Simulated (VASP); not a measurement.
# Zr7P16 (a cell with a defect) in VASP: notebook, part 2 of 2

VASP 6.6.1. The steps go on from the part before.

## (3) Single point, PBE

Input file INCAR:

```
SYSTEM = Zr7P16
PREC = Accurate
ENCUT = 520
EDIFF = 1E-6
ISMEAR = -1
SIGMA = 0.1
LREAL = Auto
LASPH = .TRUE.
NELM = 100
ALGO = Fast
ISIF = 2
LWAVE = .FALSE.
LCHARG = .FALSE.
GGA = PE
NBANDS = 99
```

Input file KPOINTS:

```
regular mesh
0
G
  2 2 2
  0 0 0
```

Input file POSCAR:

```
Zr7P16
1.0
    6.5338370000      0.0000000000      0.0000000000
    0.0000000000      7.0649820000      0.0000000000
    0.0000000000      0.0000000000      8.7958210000
Zr P
7 16
Direct
    0.2820374919      0.1212839608      0.1542127790
    0.2193247245      0.3816009722      0.6643940344
    0.7142270308      0.3801970055      0.8345986122
    0.2826847379      0.6130005710      0.1607590696
    0.2140832408      0.8823130760      0.6640490979
    0.8171438926      1.0116171563      0.3435350719
    0.7189790624      0.8804077632      0.8406191986
    0.8948334646      0.1316251053      0.6417845475
    0.6052281378      0.3617639790      0.1380923964
    0.3938662688      0.1327357947      0.8542802315
    0.1252544255      0.3511779648      0.3613751349
    0.8683127541      0.1354824400      0.0519452363
    0.6177732931      0.3736182201      0.5338333966
    0.3861940541      0.1423845100      0.4567647523
    0.0957054790      0.3752282738      0.9619213488
    0.8853520527      0.6389601559      0.6412449730
    0.5860726247      0.8638639136      0.1298888415
    0.3905750939      0.6340610634      0.8574134239
    0.1659521044      0.8670496259      0.3564322193
    0.8760145072      0.6278368437      0.0562613769
    0.6035015872      0.8485151130      0.5521307221
    0.4005435091      0.6183398627      0.4603773769
    0.1022117632      0.8663069488      0.9613856398
```

Potentials or basis: VASP PAW PBE potentials, release 64 (Zr_sv, P).

Command:

```console
$ cat potpaw_PBE.64/Zr_sv/POTCAR potpaw_PBE.64/P/POTCAR > POTCAR
$ mpirun -np 1 vasp_std > vasp.out
```

OUTCAR:

```text
SYSTEM = Zr7P16
   PREC = Accurate
   ENCUT = 520
   EDIFF = 1E-6
   ISMEAR = -1
   LREAL = Auto
   LASPH = .TRUE.
   NELM = 100
   ISIF = 2
   GGA = PE

 ion  position               nearest neighbor table
   1  0.282  0.121  0.154-  19 2.64  11 2.65  17 2.70   9 2.71  10 2.74  23 2.74  15 2.75  14 2.75
                            12 2.85   4 3.47   6 3.55   4 3.59
   2  0.219  0.382  0.664-  10 2.68  18 2.70  14 2.72  22 2.72  15 2.74  11 2.74   8 2.77  13 2.85
                            16 2.85   5 3.53   5 3.54   3 3.56   3 3.62
   3  0.714  0.380  0.835-   8 2.71  13 2.72  10 2.73  15 2.73  16 2.74   9 2.77  12 2.77  18 2.78
                            20 2.82   7 3.53   7 3.53   2 3.56   2 3.62
   4  0.283  0.613  0.161-  19 2.60  17 2.67  15 2.72  22 2.75  11 2.76   9 2.76  18 2.76  23 2.77
                            20 2.81   1 3.47   1 3.59
   5  0.214  0.882  0.664-  18 2.70  10 2.70  23 2.72  19 2.73   8 2.74  21 2.74  16 2.76  14 2.82
                            22 2.86   2 3.53   2 3.54   7 3.59   7 3.65
   6  0.817  0.012  0.344-  19 2.50  21 2.58  17 2.63  12 2.73   8 2.80  14 3.13  11 3.14  13 3.32
                             9 3.36   1 3.55
   7  0.719  0.880  0.841-  21 2.66  16 2.68  17 2.69  23 2.72   8 2.74  12 2.77  18 2.77  10 2.78
                            20 2.80   3 3.53   3 3.53   5 3.59   5 3.65
   8  0.895  0.132  0.642-  13 2.66   3 2.71   5 2.74   7 2.74   2 2.77   6 2.80  21 2.87
   9  0.605  0.362  0.138-  12 2.47  20 2.68   1 2.71   4 2.76   3 2.77   6 3.36
  10  0.394  0.133  0.854-   2 2.68   5 2.70   3 2.73   1 2.74  15 2.76   7 2.78  23 2.84
  11  0.125  0.351  0.361-  14 2.41   1 2.65   2 2.74  22 2.75   4 2.76   6 3.14
  12  0.868  0.135  0.052-  15 2.39   9 2.47  23 2.57   6 2.73  17 2.75   7 2.77   3 2.77   1 2.85
[... 6 lines left out ...]
  16  0.885  0.639  0.641-  21 2.49   7 2.68  13 2.73   3 2.74   5 2.76   2 2.85
  17  0.586  0.864  0.130-  20 2.61   6 2.63   4 2.67   7 2.69   1 2.70  12 2.75
  18  0.391  0.634  0.857-  23 2.66   5 2.70   2 2.70   4 2.76   7 2.77   3 2.78  15 2.81
  19  0.166  0.867  0.356-   6 2.50  22 2.50  14 2.58   4 2.60   1 2.64   5 2.73
  20  0.876  0.628  0.056-  23 2.39  15 2.44  17 2.61   9 2.68   7 2.80   4 2.81   3 2.82
  21  0.604  0.849  0.552-  22 2.25  16 2.49   6 2.58  14 2.65   7 2.66   5 2.74   8 2.87
  22  0.401  0.618  0.460-  21 2.25  13 2.33  19 2.50   2 2.72   4 2.75  11 2.75   5 2.86
  23  0.102  0.866  0.961-  20 2.39  12 2.57  18 2.66   5 2.72   7 2.72   1 2.74   4 2.77  10 2.84

  LATTYP: Found a simple orthorhombic cell.
 ALAT       =     6.5338370000
 B/A-ratio  =     1.0812914372
 C/A-ratio  =     1.3461953520
[... 194 lines left out ...]
 NGX is ok and might be reduce to    50
   NGX = 25   NGY = 27   NGZ = 33

 number of electron     163.9999995 magnetization

 Free energy of the ion-electron system (eV)
  ---------------------------------------------------
  ext. energy  EPLUGINS =         0.00000000
  ---------------------------------------------------
  free energy    TOTEN  =      -162.90370719 eV

  energy without entropy =     -162.66086881  energy(sigma->0) =     -162.78228800

 E-fermi :   8.7218     XC(G=0): -10.9993

 val. band max:        8.7066421126   @ k =   0.5000   0.0000   0.0000
 cond. band min:       8.7232034594   @ k =   0.0000   0.5000   0.0000
 fundamental gap:      0.0165613468
 Fermi energy:         8.7217956131

 k-point     1 :       0.0000    0.0000    0.0000
  band No.  band energies     occupation
      1     -40.7492      2.00000
      2     -40.2393      2.00000
      3     -40.2292      2.00000
      4     -40.1784      2.00000
      5     -40.1393      2.00000
      6     -40.1340      2.00000
[... 765 lines left out ...]
     93      11.0446      0.00000
     94      11.0817      0.00000
 [bands above 94 left out]

------------------------ aborting loop because EDIFF is reached ----------------------------------------

  FORCE on cell =-STRESS in cart. coord.  units (eV):
  Direction    XX          YY          ZZ          XY          YZ          ZX
  --------------------------------------------------------------------------------------
  -------------------------------------------------------------------------------------
  Total       -4.8309080     -5.3280694      4.5604762      2.8773212      1.9812127     -1.7559078
  in kB      -19.0626648    -21.0244536     17.9955465     11.3538511      7.8178252     -6.9287765
  external PRESSURE =      -7.3638573 kB  Pullay stress =       0.0000000 kB

 VOLUME and BASIS-vectors are now :
 -----------------------------------------------------------------------------
  energy-cutoff  :      520.00
  volume of cell :      406.03
      direct lattice vectors                 reciprocal lattice vectors
     6.533837000  0.000000000  0.000000000     0.153049426  0.000000000  0.000000000
     0.000000000  7.064982000  0.000000000     0.000000000  0.141543177  0.000000000
     0.000000000  0.000000000  8.795821000     0.000000000  0.000000000  0.113690354

 POSITION                                       TOTAL-FORCE (eV/Angst)
 -----------------------------------------------------------------------------------
      1.84279      0.85687      1.35643         0.165162     -0.139455     -0.052850
      1.43303      2.69600      5.84389         0.022144     -0.059592     -0.001608
      4.66664      2.68609      7.34098         0.031402     -0.098337      0.040921
      1.84702      4.33084      1.41401        -0.045770     -0.083133      0.066998
      1.39878      6.23353      5.84086         0.062142     -0.062904     -0.045868
      5.33908      0.08208      3.02167        -0.163916      2.577346     -0.071820
[... 15 lines left out ...]
      2.61709      4.36856      4.04940         0.020726     -0.021217      0.025201
      0.66784      6.12044      8.45618         0.023682     -0.075958     -0.019571
 -----------------------------------------------------------------------------------
    total drift:                                0.002599     -0.006367     -0.001230

  FREE ENERGIE OF THE ION-ELECTRON SYSTEM (eV)
  ---------------------------------------------------
  free  energy   TOTEN  =      -162.9037071854 eV

  energy  without entropy=     -162.6608688077  energy(sigma->0) =     -162.78228800
```

stdout:

```text
POSCAR found type information on POSCAR ZrP
 POSCAR found :  2 types and      23 ions
 scaLAPACK will be used
 LDA part: xc-table for (Slater+PW92), standard interpolation
 POSCAR, INCAR and KPOINTS ok, starting setup
 FFT: planning ... GRIDC
 FFT: planning ... GRID_SOFT
 FFT: planning ... GRID
 WAVECAR not read
 entering main loop
WARNING in EDDRMM: call to ZHEGV failed, returncode =   6  3     21
WARNING in EDDRMM: call to ZHEGV failed, returncode =   8  4     20
WARNING in EDDRMM: call to ZHEGV failed, returncode =   6  3     16
WARNING in EDDRMM: call to ZHEGV failed, returncode =   8  4     17
WARNING in EDDRMM: call to ZHEGV failed, returncode =   8  4     19
WARNING in EDDRMM: call to ZHEGV failed, returncode =   8  4     13
WARNING in EDDRMM: call to ZHEGV failed, returncode =   8  4     23
WARNING in EDDRMM: call to ZHEGV failed, returncode =   8  4     91
WARNING in EDDRMM: call to ZHEGV failed, returncode =   8  4     22
WARNING in EDDRMM: call to ZHEGV failed, returncode =   6  3     60
WARNING in EDDRMM: call to ZHEGV failed, returncode =   6  3     55
WARNING in EDDRMM: call to ZHEGV failed, returncode =   8  4     92
WARNING in EDDRMM: call to ZHEGV failed, returncode =   8  4     21
WARNING in EDDRMM: call to ZHEGV failed, returncode =   8  4     24
```

It took 8.6 min on 1 thread of AMD EPYC 9R45 (Zen 5), shared host; peak memory 0.51 GiB.

Results:

| Item | Value |
| --- | --- |
| Free energy | -162.9037 eV |
| Pressure | -0.7 GPa |
| Largest force | 2.584 eV/Å |
| Band gap on the k mesh | none (metal or under the smearing width) |

Forces in eV/Å, atoms in the order of the input:
```
Zr   0.165 -0.139 -0.053
Zr   0.022 -0.060 -0.002
Zr   0.031 -0.098  0.041
Zr  -0.046 -0.083  0.067
Zr   0.062 -0.063 -0.046
Zr  -0.164  2.577 -0.072
Zr  -0.045 -0.057  0.038
P    0.041 -0.054  0.173
P    0.133 -0.064  0.124
P    0.004 -0.078 -0.037
P   -0.145 -0.365 -0.020
P    0.201 -0.041 -0.268
P   -0.046 -0.040 -0.049
P   -0.124 -0.072 -0.029
P    0.025 -0.050 -0.046
P   -0.135 -0.023  0.247
P    0.157 -0.362  0.273
P   -0.007 -0.045  0.022
P   -0.479 -0.125 -0.121
P   -0.023 -0.096 -0.015
P    0.328 -0.565 -0.233
P    0.021 -0.021  0.025
P    0.024 -0.076 -0.020
```

Stress tensor (GPa, compression positive):
```
-1.91  1.14 -0.69
 1.14 -2.10  0.78
-0.69  0.78  1.80
```

Levels at points of the mesh, in eV from the Fermi level:
| k point | band 80 | band 81 | band 82 | band 83 | band 84 | band 85 |
| --- | --- | --- | --- | --- | --- | --- |
| (0.00, 0.00, 0.00) | -0.73 | -0.53 | -0.46 | -0.39 | 0.33 | 0.68 |
| (0.50, 0.00, 0.00) | -0.53 | -0.28 | -0.02 | 0.24 | 0.43 | 0.63 |
| (0.00, 0.50, 0.00) | -0.12 | 0.00 | 0.16 | 0.33 | 0.40 | 0.56 |
| (0.50, 0.50, 0.00) | -0.88 | -0.58 | -0.36 | -0.23 | 0.17 | 0.92 |
| (0.00, 0.00, 0.50) | -0.73 | -0.65 | -0.29 | -0.04 | 0.29 | 0.59 |
| (0.50, 0.00, 0.50) | -0.66 | -0.41 | 0.06 | 0.27 | 0.41 | 0.48 |
| (0.00, 0.50, 0.50) | -0.64 | -0.06 | 0.20 | 0.33 | 0.45 | 0.75 |
| (0.50, 0.50, 0.50) | -0.76 | -0.62 | -0.51 | -0.15 | 0.03 | 1.23 |

Caveat: the k mesh is coarse (spacing up to 0.48 Å⁻¹), so the values aren't converged.

## (4) Single point, PBE

Input file INCAR:

```
PREC     = Accurate       # precision mode
ENCUT    = 520            # plane-wave cutoff, eV
EDIFF    = 1E-6           # SCF threshold, eV
ISMEAR   = -1             # smearing method
SIGMA    = 0.1            # smearing width, eV
LREAL    = Auto         
LASPH    = True           # aspherical terms in the spheres
NELM     = 100            # most SCF steps
ALGO     = Fast           # electronic algorithm
ISIF     = 2              # what is computed and relaxed
LWAVE    = False          # write WAVECAR
LCHARG   = True           # write CHGCAR
GGA      = PE             # functional
LELF     = True           # ELF
LVHAR    = True         
NBANDS   = 99             # bands
```

Input file KPOINTS:

```
Automatic mesh
0
Gamma
  2 2 2
```

Input file POSCAR:

```
Zr7P16
1.0
    6.5338370000      0.0000000000      0.0000000000
    0.0000000000      7.0649820000      0.0000000000
    0.0000000000      0.0000000000      8.7958210000
Zr P
7 16
Direct
    0.2882480845      0.1204720691      0.1519510231
    0.2194820593      0.3805344444      0.6623463574
    0.7168271875      0.3798840535      0.8356412665
    0.2728482513      0.6222021514      0.1679669243
    0.2265941131      0.8778312528      0.6608334799
    0.7753849690      1.1197629378      0.3418714410
    0.7199625580      0.8781654362      0.8413402228
    0.9036015132      0.1275125683      0.6465779601
    0.6101670427      0.3781760520      0.1453273094
    0.3996238351      0.1296344421      0.8491236918
    0.1195436923      0.3525485274      0.3582662721
    0.8838016620      0.1299655116      0.0436043435
    0.6071654374      0.3783681261      0.5357818218
    0.3683569088      0.1330805938      0.4526715585
    0.1048172766      0.3746499283      0.9604476944
    0.8902376965      0.6399097691      0.6471547113
    0.6080615418      0.8641608712      0.1477430020
    0.3965343794      0.6308287834      0.8588542218
    0.1135730812      0.8842263151      0.3536066730
    0.8659464569      0.6266331606      0.0618349327
    0.6410825676      0.8404962674      0.5357845504
    0.4080006893      0.6240521207      0.4581348347
    0.1074246266      0.8703808446      0.9602399821
```

Potentials or basis: VASP PAW PBE potentials, release 64 (Zr_sv, P).

Command:

```console
$ cat potpaw_PBE.64/Zr_sv/POTCAR potpaw_PBE.64/P/POTCAR > POTCAR
$ mpirun -np 1 vasp_std > vasp.out
```

OUTCAR:

```text
PREC = Accurate
   ENCUT = 520
   EDIFF = 1E-6
   ISMEAR = -1
   LREAL = Auto
   LASPH = True
   NELM = 100
   ISIF = 2
   GGA = PE

 ion  position               nearest neighbor table
   1  0.288  0.120  0.152-  11 2.68  19 2.69  14 2.70  23 2.71  15 2.74  10 2.76  17 2.77   9 2.78
                            12 2.81   4 3.52   4 3.55   6 3.59   6 3.74
   2  0.219  0.381  0.662-  10 2.69  14 2.72  15 2.73  18 2.73   8 2.73  11 2.76  13 2.77  22 2.78
                            16 2.83   5 3.51   5 3.55   3 3.59   3 3.62
   3  0.717  0.380  0.836-  16 2.72   8 2.73  10 2.73  13 2.73  18 2.75  15 2.76  12 2.77   9 2.81
                            20 2.82   7 3.52   7 3.55   2 3.59   2 3.62
   4  0.273  0.622  0.168-  19 2.68  22 2.70  11 2.73  23 2.75  15 2.76  17 2.78   9 2.81  20 2.82
                            18 2.84   1 3.52   1 3.55
   5  0.227  0.878  0.661-  10 2.68  18 2.70  14 2.73  23 2.75   8 2.75  16 2.77  22 2.79  19 2.80
                            21 2.93   2 3.51   2 3.55   7 3.59   7 3.67
   6  0.775  0.120  0.342-  17 2.72  12 2.72  13 2.73   9 2.74  21 2.75  19 2.77  11 2.79   8 2.81
                            14 2.83   1 3.59   1 3.74
[... 244 lines left out ...]
      2     -40.2744      2.00000
      3     -40.2334      2.00000
      4     -40.2170      2.00000
      5     -40.2163      2.00000
      6     -40.2073      2.00000
[... 765 lines left out ...]
     93      11.1185      0.00000
     94      11.1609      0.00000
 [bands above 94 left out]

------------------------ aborting loop because EDIFF is reached ----------------------------------------

  FORCE on cell =-STRESS in cart. coord.  units (eV):
  Direction    XX          YY          ZZ          XY          YZ          ZX
  --------------------------------------------------------------------------------------
  -------------------------------------------------------------------------------------
  Total      -14.1684788     -7.1856590     -0.7733402      2.3915059      1.4457759      1.0321304
  in kB      -55.9085293    -28.3544643     -3.0515845      9.4368338      5.7050024      4.0727657
  external PRESSURE =     -29.1048594 kB  Pullay stress =       0.0000000 kB

 VOLUME and BASIS-vectors are now :
 -----------------------------------------------------------------------------
  energy-cutoff  :      520.00
  volume of cell :      406.03
      direct lattice vectors                 reciprocal lattice vectors
     6.533837000  0.000000000  0.000000000     0.153049426  0.000000000  0.000000000
     0.000000000  7.064982000  0.000000000     0.000000000  0.141543177  0.000000000
     0.000000000  0.000000000  8.795821000     0.000000000  0.000000000  0.113690354

 POSITION                                       TOTAL-FORCE (eV/Angst)
 -----------------------------------------------------------------------------------
      1.88337      0.85113      1.33653        -0.001959      0.000331     -0.001149
      1.43406      2.68847      5.82588         0.003967      0.000405     -0.000641
      4.68363      2.68387      7.35015         0.000776     -0.000032      0.004425
      1.78275      4.39585      1.47741         0.001036      0.000134     -0.003771
      1.48053      6.20186      5.81257         0.003734     -0.000389      0.001082
      5.06624      0.84612      3.00704         0.002093     -0.000215     -0.003928
[... 15 lines left out ...]
      2.66581      4.40892      4.02967         0.035782     -0.001856      0.019002
      0.70189      6.14923      8.44610        -0.011438      0.001302      0.010332
 -----------------------------------------------------------------------------------
    total drift:                                0.003853     -0.011484      0.005730

  FREE ENERGIE OF THE ION-ELECTRON SYSTEM (eV)
  ---------------------------------------------------
  free  energy   TOTEN  =      -165.0036882556 eV

  energy  without entropy=     -164.7976745499  energy(sigma->0) =     -164.90068140
```

stdout:

```text
POSCAR found type information on POSCAR ZrP
 POSCAR found :  2 types and      23 ions
 scaLAPACK will be used
 LDA part: xc-table for (Slater+PW92), standard interpolation
 POSCAR, INCAR and KPOINTS ok, starting setup
 FFT: planning ... GRIDC
 FFT: planning ... GRID_SOFT
 FFT: planning ... GRID
 WAVECAR not read
 entering main loop
WARNING in EDDRMM: call to ZHEGV failed, returncode =   8  4     71
WARNING in EDDRMM: call to ZHEGV failed, returncode =   8  4     92
WARNING in EDDRMM: call to ZHEGV failed, returncode =   8  4     21
WARNING in EDDRMM: call to ZHEGV failed, returncode =   8  4     17
WARNING in EDDRMM: call to ZHEGV failed, returncode =   6  3     26
WARNING in EDDRMM: call to ZHEGV failed, returncode =   8  4     16
WARNING in EDDRMM: call to ZHEGV failed, returncode =   6  3     19
WARNING in EDDRMM: call to ZHEGV failed, returncode =   8  4     23
WARNING in EDDRMM: call to ZHEGV failed, returncode =   8  4     12
WARNING in EDDRMM: call to ZHEGV failed, returncode =   8  4     16
WARNING in EDDRMM: call to ZHEGV failed, returncode =   8  4     17
WARNING in EDDRMM: call to ZHEGV failed, returncode =   8  4     25
WARNING in EDDRMM: call to ZHEGV failed, returncode =   8  4     26
WARNING in EDDRMM: call to ZHEGV failed, returncode =   6  3     26
WARNING in EDDRMM: call to ZHEGV failed, returncode =   6  3     14
WARNING in EDDRMM: call to ZHEGV failed, returncode =   6  3     25
WARNING in EDDRMM: call to ZHEGV failed, returncode =   6  3     22
WARNING in EDDRMM: call to ZHEGV failed, returncode =   6  3     17
WARNING in EDDRMM: call to ZHEGV failed, returncode =   8  4     52
```

It took 9.2 min on 1 thread of AMD EPYC 9R45 (Zen 5), shared host; peak memory 0.51 GiB.

What came out:

```yaml
Free_energy: -165.0037 eV
Pressure: -2.9 GPa
Largest_force: 0.041 eV/Å
Band_gap_on_the_k_mesh: none (metal or under the smearing width)
```

Forces on the atoms (eV/Å):
```
Zr  -0.002  0.000 -0.001
Zr   0.004  0.000 -0.001
Zr   0.001  0.000  0.004
Zr   0.001  0.000 -0.004
Zr   0.004  0.000  0.001
Zr   0.002  0.000 -0.004
Zr  -0.001  0.000  0.001
P   -0.001  0.001 -0.002
P    0.004  0.003 -0.003
P   -0.001  0.001 -0.004
P    0.013 -0.017  0.011
P    0.019  0.009 -0.008
P   -0.027  0.014 -0.012
P   -0.010  0.022 -0.003
P   -0.015 -0.010  0.008
P   -0.014  0.010 -0.011
P    0.003 -0.009 -0.003
P   -0.003  0.002  0.006
P    0.001  0.005  0.000
P    0.004  0.004 -0.005
P   -0.008 -0.036  0.000
P    0.036 -0.002  0.019
P   -0.011  0.001  0.010
```

Levels at points of the mesh, in eV from the Fermi level:
```
           k point  band 77  band 78  band 79  band 80  band 81  band 82  band 83  band 84  band 85  band 86
(0.00, 0.00, 0.00)    -1.30    -1.16    -1.09    -0.97    -0.51    -0.42    -0.31     0.41     0.66     1.04
(0.50, 0.00, 0.00)    -1.08    -0.92    -0.85    -0.69    -0.38     0.07     0.31     0.46     0.68     1.07
(0.00, 0.50, 0.00)    -0.86    -0.76    -0.20    -0.14    -0.02     0.15     0.24     0.43     0.58     0.91
(0.50, 0.50, 0.00)    -1.20    -1.19    -1.08    -1.02    -0.84    -0.60    -0.43     0.06     1.36     1.41
(0.00, 0.00, 0.50)    -1.07    -0.92    -0.82    -0.70    -0.59    -0.33     0.02     0.39     0.63     1.08
(0.50, 0.00, 0.50)    -1.31    -1.25    -1.15    -1.05    -0.42     0.05     0.39     0.51     0.75     0.88
(0.00, 0.50, 0.50)    -1.11    -0.99    -0.88    -0.73     0.05     0.26     0.34     0.55     0.83     0.88
(0.50, 0.50, 0.50)    -1.30    -1.23    -1.08    -0.90    -0.81    -0.71    -0.45    -0.02     1.66     1.73
```

Caveat: the k mesh is coarse (spacing up to 0.48 Å⁻¹), so the values aren't converged.
